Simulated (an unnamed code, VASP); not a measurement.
# EuMn2P2: VASP beside the unnamed code, part 2 of 3

Aim: how closely do two programs agree when they are given the same cell, functional and k mesh?

VASP 6.6.1 and the unnamed code.

So far: Starting point; the unnamed code: band structure, LDA.

## 3. VASP: band structure, LDA

Level of this step: LDA, spin-polarised from a ferrimagnetic start; plane waves and PAW (Eu, Mn_pv, P) (VASP).

The same cell, functional (in two slightly different forms), mesh and smearing now go to VASP, with its own data sets and cutoff.

Lines of VASP's logs that name or quote its potential files are left out.

The input, INCAR:

```
SYSTEM = EuMn2P2
PREC = Accurate
ENCUT = 400
EDIFF = 1E-06
NELM = 150
ISMEAR = 0
SIGMA = 0.03
LREAL = .FALSE.
ALGO = Normal
GGA = CA
NBANDS = 44
ISPIN = 2
MAGMOM = 7 -4 4 0 0
LMAXMIX = 6
AMIX = 0.2
BMIX = 1E-04
AMIX_MAG = 0.8
BMIX_MAG = 1E-04
LORBIT = 11
LWAVE = .FALSE.
LCHARG = .FALSE.
KPAR = 4
LASPH = .TRUE.
```

The input, POSCAR:

```
EuMn2P2
1.0
    4.1359999697      0.0000000000      0.0000000000
   -2.0679999848      3.5818810438      0.0000000000
    0.0000000000      0.0000000000      7.0050000000
Eu Mn P
1 2 2
Direct
    0.0000000000      0.0000000000      0.0000000000
    0.3333333333      0.6666666667      0.3832237100
    0.6666666667      0.3333333333      0.6167762900
    0.3333333333      0.6666666667      0.7214808000
    0.6666666667      0.3333333333      0.2785192000
```

The input, KPOINTS:

```
Automatic mesh
0
Gamma
6 6 4
0 0 0
```

The input, KPOINTS_OPT:

```
Line mode
8
Line-mode
Reciprocal
  0.00000000   0.00000000   0.00000000 GAMMA
  0.50000000   0.00000000   0.00000000 M

  0.50000000   0.00000000   0.00000000 M
  0.33333333   0.33333333   0.00000000 K

  0.33333333   0.33333333   0.00000000 K
  0.00000000   0.00000000   0.00000000 GAMMA

  0.00000000   0.00000000   0.00000000 GAMMA
  0.00000000   0.00000000   0.50000000 A

  0.00000000   0.00000000   0.50000000 A
  0.50000000   0.00000000   0.50000000 L

  0.50000000   0.00000000   0.50000000 L
  0.33333333   0.33333333   0.50000000 H

  0.33333333   0.33333333   0.50000000 H
  0.00000000   0.00000000   0.50000000 A

  0.50000000   0.00000000   0.50000000 L
  0.50000000   0.00000000   0.00000000 M

  0.33333333   0.33333333   0.00000000 K
  0.33333333   0.33333333   0.50000000 H
```

The projector-augmented-wave data sets are Eu, Mn_pv and P (PBE family, release 64).

Launch:

```
$ mpirun -np 4 vasp_std
```

Numbers of over 12 decimals in the logs are rounded to 6 here.

Output:

```text
[banner, memory and clock lines left out]
running    4 mpi-ranks, on    1 nodes
 distrk:  each k-point on    1 cores,    4 groups
 distr:  one band on    1 cores,    1 groups

 POSCAR found type information on POSCAR EuMnP
 POSCAR found :  3 types and       5 ions
|                                                                             |
|               ----> ADVICE to this user running VASP <----                  |
|                                                                             |
|     You enforced a specific xc type in the INCAR file but a different       |
|     [... a line on the potential file left out ...]
|     I HOPE YOU KNOW WHAT YOU ARE DOING!                                     |
|                                                                             |

 LDA part: xc-table for (Slater(with rela. corr.)+CA(PZ))
 , standard interpolation
 POSCAR, INCAR and KPOINTS ok, starting setup
 FFT: planning ... GRIDC
 FFT: planning ... GRID_SOFT
 FFT: planning ... GRID
 WAVECAR not read
 entering main loop
       N       E                     dE             d eps       ncg     rms          rms(c)
DAV:   1     0.405305591098E+03    0.40531E+03   -0.21494E+04  6572   0.320E+03
DAV:   2     0.945613614744E+01   -0.39585E+03   -0.36277E+03  5680   0.565E+02
DAV:   3    -0.429326333354E+02   -0.52389E+02   -0.49888E+02  5224   0.132E+02
DAV:   4    -0.485083044334E+02   -0.55757E+01   -0.55077E+01  7696   0.362E+01
DAV:   5    -0.490050988537E+02   -0.49679E+00   -0.49573E+00  7612   0.111E+01    0.408E+01
DAV:   6    -0.680657460858E+02   -0.19061E+02   -0.57193E+01  6776   0.878E+01    0.875E+01
DAV:   7    -0.495717657786E+02    0.18494E+02   -0.14144E+02  6132   0.461E+01    0.681E+01
DAV:   8    -0.464993017132E+02    0.30725E+01   -0.11727E+01  7264   0.416E+01    0.328E+01
DAV:   9    -0.475617659185E+02   -0.10625E+01   -0.85942E-01  7552   0.127E+01    0.264E+01
DAV:  10    -0.488142501345E+02   -0.12525E+01   -0.30029E+00  6088   0.265E+01    0.249E+01
DAV:  11    -0.483985782524E+02    0.41567E+00   -0.59284E+00  6808   0.151E+01    0.224E+01
DAV:  12    -0.478467891365E+02    0.55179E+00   -0.11246E+00  6328   0.152E+01    0.231E+01
DAV:  13    -0.474526654105E+02    0.39412E+00   -0.26677E-01  6820   0.974E+00    0.173E+01
DAV:  14    -0.472010440461E+02    0.25162E+00   -0.12472E-01  6724   0.827E+00    0.176E+01
[...]
DAV:  45    -0.461302492103E+02    0.20780E-03   -0.21822E-04  5712   0.189E-01    0.231E-01
DAV:  46    -0.461302411613E+02    0.80490E-05   -0.13733E-05  7040   0.237E-02    0.999E-02
DAV:  47    -0.461302288770E+02    0.12284E-04   -0.80138E-05  5100   0.113E-01    0.227E-01
DAV:  48    -0.461302334166E+02   -0.45395E-05   -0.46828E-06  5960   0.113E-02    0.212E-01
DAV:  49    -0.461302344921E+02   -0.10755E-05   -0.11134E-06  3708   0.105E-02    0.969E-02
DAV:  50    -0.461302386195E+02   -0.41275E-05   -0.11161E-06  2816   0.139E-02    0.832E-02
DAV:  51    -0.461302329462E+02    0.56733E-05   -0.35890E-06  4044   0.263E-02    0.494E-02
DAV:  52    -0.461302324641E+02    0.48206E-06   -0.26239E-07  2524   0.550E-03
   1 F= -.46130232E+02 E0= -.46129141E+02  d E =-.218307E-02  mag=     6.8915
 Start KPOINTS_OPT (optional k-point list driver)
k-point batch [1-24\72]
       N       E                     dE             ncg
DAV:   1    -0.382104357472E+04   -0.27062E+05     6484
DAV:   2    -0.133559396020E+05   -0.95349E+04     5712
DAV:   3    -0.144567432130E+05   -0.11008E+04     5556
DAV:   4    -0.145441823921E+05   -0.87439E+02     7696
DAV:   5    -0.145509458344E+05   -0.67634E+01     7880
DAV:   6    -0.145513499044E+05   -0.40407E+00     6288
DAV:   7    -0.145513859295E+05   -0.36025E-01     7432
DAV:   8    -0.145513872813E+05   -0.13518E-02     6400
DAV:   9    -0.145513874444E+05   -0.16307E-03     6760
DAV:  10    -0.145513874519E+05   -0.74788E-05     4068
DAV:  11    -0.145513874525E+05   -0.58749E-06     3100
[...]
k-point batch [49-72\72]
       N       E                     dE             ncg
DAV:   1    -0.396129288496E+04   -0.34705E+05     6544
DAV:   2    -0.134190119268E+05   -0.94577E+04     5756
DAV:   3    -0.144955756577E+05   -0.10766E+04     5448
DAV:   4    -0.145789933763E+05   -0.83418E+02     7716
DAV:   5    -0.145856245928E+05   -0.66312E+01     7808
DAV:   6    -0.145860029595E+05   -0.37837E+00     6464
DAV:   7    -0.145860338569E+05   -0.30897E-01     7360
DAV:   8    -0.145860351413E+05   -0.12843E-02     6584
DAV:   9    -0.145860352986E+05   -0.15731E-03     6648
DAV:  10    -0.145860353069E+05   -0.83508E-05     4440
DAV:  11    -0.145860353076E+05   -0.69334E-06     3240
```

Hardware: 4 MPI ranks of AMD EPYC 7R43 (Zen 3), shared host.

Parts of OUTCAR (step 3):

```text
ion  position               nearest neighbor table
   1  0.000  0.000  0.000-   4 3.08   5 3.08   4 3.08   5 3.08   5 3.08   4 3.08
   2  0.333  0.667  0.383-   4 2.37   5 2.50   5 2.50   5 2.50   3 2.89   3 2.89   3 2.89
   3  0.667  0.333  0.617-   5 2.37   4 2.50   4 2.50   4 2.50   2 2.89   2 2.89   2 2.89
   4  0.333  0.667  0.721-   2 2.37   3 2.50   3 2.50   3 2.50   1 3.08   1 3.08   1 3.08
   5  0.667  0.333  0.279-   3 2.37   2 2.50   2 2.50   2 2.50   1 3.08   1 3.08   1 3.08

  LATTYP: Found a hexagonal cell.
 ALAT       =     4.1359999697
 C/A-ratio  =     1.6936653896

 Subroutine GETGRP returns: Found 12 space group operations
 (whereof 12 operations were pure point group operations)

The static configuration has the point symmetry D_3d.

 Found     24 irreducible k-points:

   k-points           NKPTS =     24   k-points in BZ     NKDIM =     24   number of bands    NBANDS=     44

   dimension x,y,z NGX =    28 NGY =   28 NGZ =   48
   dimension x,y,z NGXF=    56 NGYF=   56 NGZF=   96

   ENCUT  =  400.0 eV  29.40 Ry    5.42 a.u.   6.74  6.74 11.42*2*pi/ulx,y,z

   NELECT =      53.0000    total number of electrons

 k-points in reciprocal lattice and weights: Automatic mesh
   0.00000000  0.00000000  0.00000000       0.007
   0.16666667  0.00000000  0.00000000       0.042
   0.33333333  0.00000000  0.00000000       0.042
   0.50000000 -0.00000000  0.00000000       0.021
   0.16666667  0.16666667  0.00000000       0.042
   0.33333333  0.16666667  0.00000000       0.083
   0.33333333  0.33333333  0.00000000       0.014
   0.00000000  0.00000000  0.25000000       0.014
   0.16666667  0.00000000  0.25000000       0.042
[...]
0.33333333  0.16666667  0.50000000       0.083
   0.33333333  0.33333333  0.50000000       0.014

 average (electrostatic) potential at core
       1 -37.7714       2 -69.2492       3 -69.3111       4 -83.1582       5 -83.1238

 E-fermi :   4.8070

 spin component 1
 k-point     1 :       0.0000    0.0000    0.0000
  band No.  band energies     occupation
    ...
     24       4.4521      1.00000
     25       4.5447      1.00000
     26       4.5447      1.00000
     27       4.6249      1.00000
     28       4.6401      1.00000
     29       5.1381      0.00000
     30       5.1381      0.00000
     31       5.6310      0.00000
     32       5.6310      0.00000
     33       6.2191      0.00000
    ...

 k-point     2 :       0.1667    0.0000    0.0000
  band No.  band energies     occupation
    ...
     25       4.5478      1.00000
     26       4.5478      1.00000
     27       4.6118      1.00000
     28       4.6135      1.00000
     29       4.7656      0.97447
     30       4.8308      0.13077
     31       5.0434      0.00000
     32       5.7121      0.00000
     33       6.2461      0.00000
     34       6.7376      0.00000
    ...

 k-point     3 :       0.3333    0.0000    0.0000
  band No.  band energies     occupation
    ...
     27       4.5763      1.00000
     28       4.5879      1.00000
     29       4.6408      1.00000
     30       4.6503      1.00000
     31       4.7255      0.99994
     32       5.7293      0.00000
     33       5.7633      0.00000
     34       6.0494      0.00000
     35       6.4210      0.00000
     36       7.4288      0.00000
    ...

 k-point     4 :       0.5000   -0.0000    0.0000
  band No.  band energies     occupation
    ...
     27       4.5742      1.00000
     28       4.5787      1.00000
     29       4.6043      1.00000
     30       4.6713      1.00000
     31       4.7218      0.99997
     32       5.4840      0.00000
     33       5.6755      0.00000
     34       5.7598      0.00000
     35       6.3261      0.00000
     36       7.4916      0.00000
    ...

 k-point     5 :       0.1667    0.1667    0.0000
  band No.  band energies     occupation
    ...
     26       4.5483      1.00000
     27       4.5758      1.00000
     28       4.5951      1.00000
     29       4.6047      1.00000
     30       4.6906      1.00000
     31       4.8390      0.06537
     32       5.7363      0.00000
     33       5.8901      0.00000
     34       6.0775      0.00000
     35       6.8026      0.00000
    ...

 k-point     6 :       0.3333    0.1667    0.0000
  band No.  band energies     occupation
    ...
     26       4.5185      1.00000
     27       4.5620      1.00000
     28       4.5756      1.00000
     29       4.6003      1.00000
     30       4.6323      1.00000
     31       4.8607      0.00567
     32       5.4010      0.00000
     33       5.7171      0.00000
     34       5.8689      0.00000
     35       6.5252      0.00000
    ...

  Total       -8.7749537     -8.7749537     -9.7788193     -0.0000000      0.0000000     -0.0000000
  in kB     -135.4738861   -135.4738861   -150.9722681     -0.0000000      0.0000000     -0.0000000
  external PRESSURE =    -140.6400134 kB  Pullay stress =       0.0000000 kB

  energy-cutoff  :      400.00
  volume of cell :      103.78
      direct lattice vectors                 reciprocal lattice vectors
     4.135999970  0.000000000  0.000000000     0.241779499  0.139591459  0.000000000
    -2.067999985  3.581881044  0.000000000     0.000000000  0.279182918  0.000000000
     0.000000000  0.000000000  7.005000000     0.000000000  0.000000000  0.142755175

 POSITION                                       TOTAL-FORCE (eV/Angst)
 -----------------------------------------------------------------------------------
      0.00000      0.00000      0.00000        -0.000000      0.000000      0.122945
     -0.00000      2.38792      2.68448         0.000000      0.000000      0.287530
      2.06800      1.19396      4.32052        -0.000000     -0.000000     -0.467035
     -0.00000      2.38792      5.05397         0.000000     -0.000000     -0.579941
      2.06800      1.19396      1.95103         0.000000      0.000000      0.636501
 -----------------------------------------------------------------------------------
    total drift:                                0.000000     -0.000000      0.000287

  FREE ENERGIE OF THE ION-ELECTRON SYSTEM (eV)
  ---------------------------------------------------
  free  energy   TOTEN  =       -46.1302324641 eV

  energy  without entropy=      -46.1280493972  energy(sigma->0) =      -46.12914093

 total charge
# of ion       s       p       d       f       tot
--------------------------------------------------
    1        2.025   5.678   0.354   6.576  14.633
    2        0.283   6.245   5.041   0.000  11.569
    3        0.284   6.245   5.038   0.000  11.567
    4        1.013   1.465   0.000   0.000   2.478
    5        1.013   1.462   0.000   0.000   2.475
--------------------------------------------------
tot          4.618  21.096  10.432   6.576  42.723

 magnetization (x)
# of ion       s       p       d       f       tot
--------------------------------------------------
    1       -0.008  -0.084   0.071   6.544   6.523
    2       -0.031  -0.041  -3.140   0.000  -3.213
    3        0.029   0.042   3.171   0.000   3.242
    4       -0.002  -0.029   0.000   0.000  -0.031
    5       -0.005   0.003   0.000   0.000  -0.002
--------------------------------------------------
tot         -0.017  -0.110   0.102   6.544   6.519

[... 6 further parts left out ...]
```

Without U or exact exchange the f electrons of Eu come out too delocalised, which can shrink the cell and pin f bands at the Fermi level. The PAW data sets were made with PBE, a small mismatch for LDA.

## 4. Differences

Known differences besides the PAW data sets themselves: the two LDA forms differ slightly; the data sets hold 57 valence electrons in the unnamed code (default PAW (the set named soft_2) files) and 53 in VASP; the cutoff is 420 eV in the unnamed code and 400 eV in VASP; the unnamed code makes its cores anew for this functional, VASP keeps those of its PBE data sets; site moments are counted in spheres of each program's own size. Total energies have different zeros and are not compared.

Compared:

| quantity | unnamed code | VASP | difference |
| --- | --- | --- | --- |
| pressure (GPa) | -13.03 | -14.06 | +1.03 |
| total moment (μB) | 6.96 | 6.89 | +0.07 |
| moment on Eu1 (μB) | 6.69 | 6.52 | +0.17 |
| moment on Mn3 (μB) | 3.19 | 3.24 | -0.05 |
| moment on Mn2 (μB) | -3.14 | -3.21 | +0.07 |

Forces (eV/Å; atoms numbered as in POSCAR):

| atom | unnamed code x, y, z | VASP x, y, z |
| --- | --- | --- |
| Eu1 | 0.000, 0.000, 0.126 | 0.000, 0.000, 0.123 |
| Mn2 | 0.000, 0.000, 0.264 | 0.000, 0.000, 0.288 |
| Mn3 | 0.000, 0.000, -0.451 | 0.000, 0.000, -0.467 |
| P4 | 0.000, 0.000, -0.518 | 0.000, 0.000, -0.580 |
| P5 | 0.000, 0.000, 0.579 | 0.000, 0.000, 0.637 |

The forces differ by 23 meV/Å r.m.s., which is 8.7 % of the r.m.s. force of 0.27 eV/Å (both taken over all components). The unnamed code's pressure holds a Pulay correction of 0.06 GPa; VASP's holds none.

## 5. What moves the difference

The difference is large enough to ask for its cause, so further runs change the set-up of one program at a time, as the table lists.

| run | r.m.s. force difference (% of the r.m.s. force) |
| --- | --- |
| as above | 8.7 |
| cores kept as stored, as VASP does, whose cores stay as stored | 9.6 |
| unnamed code's larger PAW set (cutoff 780 eV) | 7.7 |

Wall times of the further runs, in the table's order: the unnamed code 51 s and the unnamed code 1.8 min, on 2 threads of Arm Neoverse N1, shared host.

## 6. VASP: band structure, PBE

The same path points are solved in both programs, so levels can be compared one by one.

Changes to INCAR since step 3:

```diff
@@ -9,3 +9,3 @@
 ALGO = Normal
-GGA = CA
+GGA = PE
 NBANDS = 44
```

POSCAR is that of step 3.

KPOINTS is that of step 3.

KPOINTS_OPT is that of step 3.

Launch:

```
$ mpirun -np 4 vasp_std
```

Output:

```text
[banner, memory and clock lines left out]
running    4 mpi-ranks, on    1 nodes
[...]
LDA part: xc-table for (Slater+PW92), standard interpolation
 POSCAR, INCAR and KPOINTS ok, starting setup
[...]
entering main loop
       N       E                     dE             d eps       ncg     rms          rms(c)
DAV:   1     0.410176412077E+03    0.41018E+03   -0.21569E+04  6564   0.321E+03
DAV:   2     0.132565933317E+02   -0.39692E+03   -0.36237E+03  5580   0.568E+02
DAV:   3    -0.396076875862E+02   -0.52864E+02   -0.50427E+02  5084   0.132E+02
DAV:   4    -0.455017611115E+02   -0.58941E+01   -0.58202E+01  7744   0.378E+01
[...]
DAV:  32    -0.438679358034E+02   -0.26363E-04   -0.94020E-05  7560   0.871E-02    0.934E-02
DAV:  33    -0.438679312611E+02    0.45423E-05   -0.11730E-05  6368   0.335E-02    0.718E-02
DAV:  34    -0.438679311357E+02    0.12533E-06   -0.10598E-06  3900   0.555E-03
   1 F= -.43867931E+02 E0= -.43867463E+02  d E =-.935734E-03  mag=     6.9626
 Start KPOINTS_OPT (optional k-point list driver)
k-point batch [1-24\72]
       N       E                     dE             ncg
DAV:   1    -0.355582622879E+04   -0.26797E+05     6516
DAV:   2    -0.131619228693E+05   -0.96061E+04     5712
DAV:   3    -0.142497327075E+05   -0.10878E+04     5524
DAV:   4    -0.143354941098E+05   -0.85761E+02     7688
[...]
DAV:   9    -0.143425935474E+05   -0.19973E-03     6892
DAV:  10    -0.143425935569E+05   -0.94296E-05     4224
DAV:  11    -0.143425935578E+05   -0.92319E-06     3196
[...]
k-point batch [49-72\72]
       N       E                     dE             ncg
DAV:   1    -0.367286289761E+04   -0.34416E+05     6500
DAV:   2    -0.132137541902E+05   -0.95409E+04     5788
DAV:   3    -0.142913486888E+05   -0.10776E+04     5496
DAV:   4    -0.143727489582E+05   -0.81400E+02     7692
[...]
DAV:   9    -0.143794208692E+05   -0.15857E-03     6944
DAV:  10    -0.143794208786E+05   -0.93747E-05     4416
DAV:  11    -0.143794208796E+05   -0.94117E-06     3368
```

Parts of OUTCAR (step 6):

```text
  Total       -3.9461497     -3.9461497     -4.4937582     -0.0000000      0.0000000      0.0000000
  in kB      -60.9234250    -60.9234250    -69.3777895     -0.0000000      0.0000000      0.0000000
  external PRESSURE =     -63.7415465 kB  Pullay stress =       0.0000000 kB

 POSITION                                       TOTAL-FORCE (eV/Angst)
 -----------------------------------------------------------------------------------
      0.00000      0.00000      0.00000         0.000000     -0.000000      0.135864
     -0.00000      2.38792      2.68448         0.000000     -0.000000      0.001323
      2.06800      1.19396      4.32052        -0.000000      0.000000     -0.202534
     -0.00000      2.38792      5.05397         0.000000     -0.000000     -0.031217
      2.06800      1.19396      1.95103         0.000000     -0.000000      0.096564
 -----------------------------------------------------------------------------------
    total drift:                                0.000001     -0.000001     -0.000897

  FREE ENERGIE OF THE ION-ELECTRON SYSTEM (eV)
  ---------------------------------------------------
  free  energy   TOTEN  =       -43.8679311357 eV

  energy  without entropy=      -43.8669954018  energy(sigma->0) =      -43.86746327

 magnetization (x)
# of ion       s       p       d       f       tot
--------------------------------------------------
    1       -0.013  -0.110   0.081   6.570   6.528
    2       -0.041  -0.052  -3.411   0.000  -3.504
    3        0.039   0.053   3.455   0.000   3.547
    4       -0.003  -0.038   0.000   0.000  -0.041
    5       -0.005   0.004   0.000   0.000  -0.002
--------------------------------------------------
tot         -0.023  -0.143   0.125   6.570   6.529

[... 2 parts as in an earlier step ...]

[... 1 further part left out ...]
[key lines of the parts left out:]
E-fermi :   5.2055
```

The run ends at a pressure of -6.37 GPa, with forces up to 0.20 eV/Å.

(Continued in part 3 of 3.)

[Lines on the potential files, build, host, timing and source positions are cut from VASP's logs without a mark.]

[Logs are printed without paths, hosts, clocks, repeated set-up lines and the standing remarks that a program may print on its own settings, such as how far it seeks lower states.]

[Hosts, paths, dates, database ids (printed as entryN), source tags and the programs' standing remarks are cut or masked in the printed files.]
